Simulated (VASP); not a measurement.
# ZnS in VASP: notebook

Runs on ZnS. Level: r2SCAN. Tasks: single point, molecular dynamics.

All numbers are computed with VASP 6.6.1; they aren't measurements. Logs are shortened: lines on timing, memory, paths and dates and some standing lists are left out, and cuts for length are marked.

### 1 The cell of the first run

The typed cell holds 8 atoms: a = 3.811 Å, b = 7.622 Å, c = 6.234 Å, α = 90.00°, β = 90.00°, γ = 120.00°.

### 2 Single point, r2SCAN

The input, POSCAR:

```
ZnS
1.0
    3.8110000000      0.0000000000      0.0000000000
   -3.8110000000      6.6008460000      0.0000000000
    0.0000000000      0.0000000000      6.2340000000
Zn S
4 4
Direct
    0.3342733358      0.3359261828     -0.0036596086
    0.6625720786      0.1639609529      0.5009154636
    0.3388394754      0.8366969931      0.0045749118
    0.6752125304      0.6679824071      0.4981129291
    0.3191493647      0.3339373468      0.3846366699
    0.6780715264      0.1695847775      0.8895354508
    0.3368301561      0.8286433284      0.3825365736
    0.6584206848      0.6602779401      0.8884817132
```

The input, INCAR.step1:

```
PREC = Accurate
ENCUT = 440
ISMEAR = 0
SIGMA = 0.01
LREAL = F
LASPH = T
NELM = 120
NBANDS = 46
GGA = PE
ALGO = Normal
EDIFF = 1E-5
LWAVE = T
LCHARG = F
GGA_COMPAT = F
```

The input, INCAR.step2:

```
PREC = Accurate
ENCUT = 440
EDIFF = 1E-6
ISMEAR = 0
SIGMA = 0.01
LREAL = F
LASPH = T
NELM = 120
ALGO = Normal
ISIF = 2
LWAVE = F
LCHARG = T
METAGGA = R2SCAN
LMIXTAU = T
LELF = T
LVHAR = T
NBANDS = 46
ISTART = 1
GGA_COMPAT = F
```

The input, KPOINTS:

```
regular mesh
0
Gamma
  3 3 1
```

Potentials or basis: VASP PAW PBE potentials, release 64 (Zn, S).

Run with:

```sh
cat potpaw_PBE.64/Zn/POTCAR potpaw_PBE.64/S/POTCAR > POTCAR
cp INCAR.step1 INCAR
mpirun -np 1 vasp_std > vasp.out
cp INCAR.step2 INCAR
mpirun -np 1 vasp_std > vasp.out
```

OUTCAR:

```text
PREC = Accurate
   ENCUT = 440
   EDIFF = 1E-6
   ISMEAR = 0
   LREAL = F
   LASPH = T
   NELM = 120
   ISIF = 2
   METAGGA = R2SCAN
   ISTART = 1

 ion  position               nearest neighbor table
   1  0.334  0.336  0.996-   8 2.24   6 2.27   6 2.33   5 2.42
   2  0.663  0.164  0.501-   5 2.29   7 2.33   5 2.37   6 2.42
   3  0.339  0.837  0.005-   6 2.31   8 2.34   7 2.36   8 2.36
   4  0.675  0.668  0.498-   7 2.29   7 2.30   5 2.32   8 2.43
   5  0.319  0.334  0.385-   2 2.29   4 2.32   2 2.37   1 2.42
   6  0.678  0.170  0.890-   1 2.27   3 2.31   1 2.33   2 2.42
   7  0.337  0.829  0.383-   4 2.29   4 2.30   2 2.33   3 2.36
   8  0.658  0.660  0.888-   1 2.24   3 2.34   3 2.36   4 2.43

  LATTYP: Found a simple orthorhombic cell.
 ALAT       =     3.8110000000
 B/A-ratio  =     1.6357911309
 C/A-ratio  =     1.7320509053

  Lattice vectors:

 A1 = (  -3.8110000000,   0.0000000000,   0.0000000000)
 A2 = (   0.0000000000,   0.0000000000,   6.2340000000)
 A3 = (   0.0000000000,   6.6008460000,   0.0000000000)

Analysis of symmetry for initial positions (statically):
=====================================================================
 Subroutine PRICEL returns:
 Original cell was already a primitive cell.

 Routine SETGRP: Setting up the symmetry group for a
 simple orthorhombic supercell.

 Subroutine GETGRP returns: Found  1 space group operations
 (whereof  1 operations were pure point group operations)
 out of a pool of  8 trial point group operations.

The static configuration has the point symmetry C_1 .

Analysis of symmetry for dynamics (positions and initial velocities):
=====================================================================
 Subroutine PRICEL returns:
 Original cell was already a primitive cell.

 Routine SETGRP: Setting up the symmetry group for a
 simple orthorhombic supercell.

 Subroutine GETGRP returns: Found  1 space group operations
 (whereof  1 operations were pure point group operations)
 out of a pool of  8 trial point group operations.

The dynamic configuration has the point symmetry C_1 .

 Subroutine INISYM returns: Found  1 space group operations
 (whereof  1 operations are pure point group operations),
 and found     1 'primitive' translations

----------------------------------------------------------------------------------------

                                     Primitive cell

  volume of cell :     156.8214

  direct lattice vectors                    reciprocal lattice vectors
     3.811000000  0.000000000  0.000000000     0.262398321  0.151495733  0.000000000
    -3.811000000  6.600846000  0.000000000     0.000000000  0.151495733  0.000000000
     0.000000000  0.000000000  6.234000000     0.000000000  0.000000000  0.160410651

  length of vectors
     3.811000000  7.622000322  6.234000000     0.302991478  0.151495733  0.160410651

  position of ions in fractional coordinates (direct lattice)
     0.334273336  0.335926183  0.996340391
     0.662572079  0.163960953  0.500915464
     0.338839475  0.836696993  0.004574912
     0.675212530  0.667982407  0.498112929
     0.319149365  0.333937347  0.384636670
     0.678071526  0.169584777  0.889535451
     0.336830156  0.828643328  0.382536574
     0.658420685  0.660277940  0.888481713

  ion indices of the primitive-cell ions
   primitive index   ion index
                 1           1
                 2           2
                 3           3
                 4           4
                 5           5
                 6           6
                 7           7
                 8           8

----------------------------------------------------------------------------------------

 KPOINTS: regular mesh

Automatic generation of k-mesh.
 Grid dimensions read from file:
 generate k-points for:    3    3    1

 Generating k-lattice:

  Cartesian coordinates                     Fractional coordinates (reciprocal lattice)
     0.087466107  0.050498578  0.000000000     0.333333333  0.000000000  0.000000000
     0.000000000  0.050498578  0.000000000     0.000000000  0.333333333  0.000000000
     0.000000000  0.000000000  0.160410651     0.000000000  0.000000000  1.000000000

  Length of vectors
     0.100997159  0.050498578  0.160410651

  Shift w.r.t. Gamma in fractional coordinates (k-lattice)
     0.000000000  0.000000000  0.000000000

 Subroutine IBZKPT returns following result:
 ===========================================

 Found      5 irreducible k-points:

 Following reciprocal coordinates:
            Coordinates               Weight
  0.000000  0.000000  0.000000      1.000000
  0.333333  0.000000  0.000000      2.000000
  0.333333  0.333333  0.000000      2.000000
  0.000000  0.333333  0.000000      2.000000
 -0.333333  0.333333  0.000000      2.000000
   k-points           NKPTS =      5   k-points in BZ     NKDIM =      5   number of bands    NBANDS=     46
   number of dos      NEDOS =    301   number of ions     NIONS =      8
   total plane-waves  NPLWV =  72576
   dimension x,y,z NGX =    28 NGY =   54 NGZ =   48
   dimension x,y,z NGXF=    56 NGYF=  108 NGZF=   96
   ions per type =               4   4
   NGX,Y,Z   is equivalent  to a cutoff of  12.21, 11.78, 12.80 a.u.
   NGXF,Y,Z  is equivalent  to a cutoff of  24.43, 23.56, 25.60 a.u.
 SYSTEM =  unknown system
   PREC   = accura    normal or accurate (medium, high low for compatibility)
   ISTART =      1    job   : 0-new  1-cont  2-samecut
   ICHARG =      0    charge: 1-file 2-atom 10-const
   ISPIN  =      1    spin polarized calculation?
   LNONCOLLINEAR =      F non collinear calculations
   LSORBIT =      F    spin-orbit coupling
   LASPH  =      T    aspherical Exc in radial PAW
   ENCUT  =  440.0 eV  32.34 Ry    5.69 a.u.   6.52 13.04 10.66*2*pi/ulx,y,z
   NELM   =    120;   NELMIN=  2; NELMDL=  0     # of ELM steps
   EDIFF  = 0.1E-05   stopping-criterion for ELM
   LREAL  =      F    real-space projection
   EDIFFG = 0.1E-04   stopping-criterion for IOM
   NSW    =      0    number of steps for IOM
   IBRION =     -1    ionic relax: 0-MD 1-quasi-New 2-CG
   NFREE  =      0    steps in history (QN), initial steepest desc. (CG)
   ISIF   =      2    stress and relaxation
   ISYM   =      2    0-nonsym 1-usesym 2-fastsym
   POTIM  = 0.5000    time-step for ionic-motion
   TEBEG  =    0.0;   TEEND  =   0.0 temperature during run
   PSTRESS=    0.0 pullay stress
   NELECT =      72.0000    total number of electrons
   NUPDOWN=      -1.0000    fix difference up-down
   EMIN   =  10.00;   EMAX   =-10.00  energy-range for DOS
   EFERMI =   0.00;   METHOD = LEGACY
   ISMEAR =     0;   SIGMA  =   0.01  broadening in eV -4-tet -1-fermi 0-gaus
   EFERMI_NEDOS =   21; number of points for ismear=-14 and -15
   IALGO  =     38    algorithm
   IMIX   =      4    mixing-type and parameters
     AMIX     =   0.40;   BMIX     =  1.00
     AMIX_MAG =   1.60;   BMIX_MAG =  1.00
  volume/ion in A,a.u.               =      19.60       132.29
  Fermi-wavevector in a.u.,A,eV,Ry     =   1.262943  2.386617 21.701646  1.595026
  Thomas-Fermi vector in A             =   2.396326
   LORBIT       =      0    0 simple, 1 ext, 2 COOP (PROOUT), +10 PAW based schemes
   METAGGA = R2SCAN    functional components
   LHFCALC =     F    Hartree Fock is set to
   AEXX    =    0.0000 exact exchange contribution
   IVDW    =     0    specifies the selected vdW correction
   LEPSILON=     F    determine dielectric tensor
   LRPA    =     F    only Hartree local field effects (RPA)
 non-spin polarized calculation
 Gauss-broadening in eV      SIGMA  =   0.01
  energy-cutoff  :      440.00
  volume of cell :      156.82
 maximum number of plane-waves:      3306
 NGX is ok and might be reduce to    28
   NGX = 13   NGY = 27   NGZ = 21

 number of electron      72.0000030 magnetization

 Free energy of the ion-electron system (eV)
  ---------------------------------------------------
  ext. energy  EPLUGINS =         0.00000000
  ---------------------------------------------------
  free energy    TOTEN  =       -75.64170705 eV

  energy without entropy =      -75.64170705  energy(sigma->0) =      -75.64170705

 E-fermi :   2.0112     XC(G=0): -10.3088

 val. band max:        1.9030199519   @ k =   0.0000   0.0000   0.0000
 cond. band min:       4.7048515576   @ k =   0.0000   0.0000   0.0000
 fundamental gap:      2.8018316057
 Fermi energy:         2.0111630832

 k-point     1 :       0.0000    0.0000    0.0000
  band No.  band energies     occupation
      1     -11.8585      2.00000
      2     -10.9932      2.00000
      3     -10.8173      2.00000
      4     -10.5612      2.00000
      5      -4.6830      2.00000
      6      -4.6616      2.00000
[... 38 lines left out ...]
     45       9.5186      0.00000
     46       9.8826      0.00000

 k-point     2 :       0.3333    0.0000    0.0000
  band No.  band energies     occupation
      1     -11.2198      2.00000
      2     -10.9299      2.00000
      3     -10.6367      2.00000
      4     -10.5173      2.00000
      5      -4.6506      2.00000
      6      -4.5888      2.00000
[... 38 lines left out ...]
     45       9.6364      0.00000
     46       9.6703      0.00000

 k-point     3 :       0.3333    0.3333    0.0000
  band No.  band energies     occupation
      1     -11.2289      2.00000
      2     -10.9165      2.00000
      3     -10.6330      2.00000
      4     -10.5249      2.00000
      5      -4.6499      2.00000
      6      -4.5765      2.00000
[... 38 lines left out ...]
     45       9.6260      0.00000
     46       9.6663      0.00000

 k-point     4 :       0.0000    0.3333    0.0000
  band No.  band energies     occupation
      1     -11.6707      2.00000
      2     -11.2225      2.00000
      3     -10.7964      2.00000
      4     -10.6016      2.00000
      5      -4.6884      2.00000
      6      -4.6571      2.00000
[... 38 lines left out ...]
     45       9.2658      0.00000
     46       9.6356      0.00000

 k-point     5 :      -0.3333    0.3333    0.0000
  band No.  band energies     occupation
      1     -11.3493      2.00000
      2     -10.7444      2.00000
      3     -10.6386      2.00000
      4     -10.5636      2.00000
      5      -4.6342      2.00000
      6      -4.6019      2.00000
[... 38 lines left out ...]
     45       9.9030      0.00000
     46      10.1992      0.00000

------------------------ aborting loop because EDIFF is reached ----------------------------------------

  FORCE on cell =-STRESS in cart. coord.  units (eV):
  Direction    XX          YY          ZZ          XY          YZ          ZX
  --------------------------------------------------------------------------------------
  -------------------------------------------------------------------------------------
  Total        3.1574194      2.6338094     -6.7299000      0.5389452     -0.3934856     -0.0593765
  in kB       32.2580049     26.9085055    -68.7565136      5.5061734     -4.0200741     -0.6066244
  external PRESSURE =      -3.1966677 kB  Pullay stress =       0.0000000 kB

 VOLUME and BASIS-vectors are now :
 -----------------------------------------------------------------------------
  energy-cutoff  :      440.00
  volume of cell :      156.82
      direct lattice vectors                 reciprocal lattice vectors
     3.811000000  0.000000000  0.000000000     0.262398321  0.151495733  0.000000000
    -3.811000000  6.600846000  0.000000000     0.000000000  0.151495733  0.000000000
     0.000000000  0.000000000  6.234000000     0.000000000  0.000000000  0.160410651

 POSITION                                       TOTAL-FORCE (eV/Angst)
 -----------------------------------------------------------------------------------
     -0.00630      2.21740      6.21119         0.270051     -0.242423      0.408948
      1.90021      1.08228      3.12271        -0.287649      0.026279      0.145838
     -1.89733      5.52291      0.02852        -0.096190     -0.171862     -0.104481
      0.02755      4.40925      3.10524         0.031599     -0.226778      0.326878
     -0.05636      2.20427      2.39783         0.507721     -0.138388     -0.102240
      1.93784      1.11940      5.54536        -0.438451     -0.358760     -0.383133
     -1.87430      5.46975      2.38473        -0.164762      0.339064      0.097810
     -0.00708      4.35839      5.53880         0.177681      0.772867     -0.389620
 -----------------------------------------------------------------------------------
    total drift:                                0.024609      0.033069      0.012313

  FREE ENERGIE OF THE ION-ELECTRON SYSTEM (eV)
  ---------------------------------------------------
  free  energy   TOTEN  =       -75.6417070511 eV

  energy  without entropy=      -75.6417070511  energy(sigma->0) =      -75.64170705
```

It took 64 s on 1 thread of Intel Xeon 6975P-C (Granite Rapids), shared host; peak memory 0.27 GiB.

What came out:

```yaml
Free_energy: -75.6417 eV
Pressure: -0.3 GPa
Largest_force: 0.884 eV/Å
Band_gap_on_the_k_mesh: 2.80 eV
```

Forces in eV/Å, atoms in the order of the input:
```
Zn   0.270 -0.242  0.409
Zn  -0.288  0.026  0.146
Zn  -0.096 -0.172 -0.104
Zn   0.032 -0.227  0.327
S    0.508 -0.138 -0.102
S   -0.438 -0.359 -0.383
S   -0.165  0.339  0.098
S    0.178  0.773 -0.390
```

Levels at points of the mesh, in eV from the valence-band top:
| k point | band 34 | band 35 | band 36 | band 37 | band 38 | band 39 |
| --- | --- | --- | --- | --- | --- | --- |
| (0.00, 0.00, 0.00) | -0.05 | -0.02 | 0.00 | 2.80 | 3.47 | 4.00 |

Caveat: the k points lie up to 1.01 Å⁻¹ apart, too coarse for converged energies, forces and pressures; the PAW data sets were made with another functional, which shifts forces and pressure a little. r2SCAN opens gaps a little over a GGA but as a rule still falls short of measured ones.

(Part 1 of 2 ends here.)
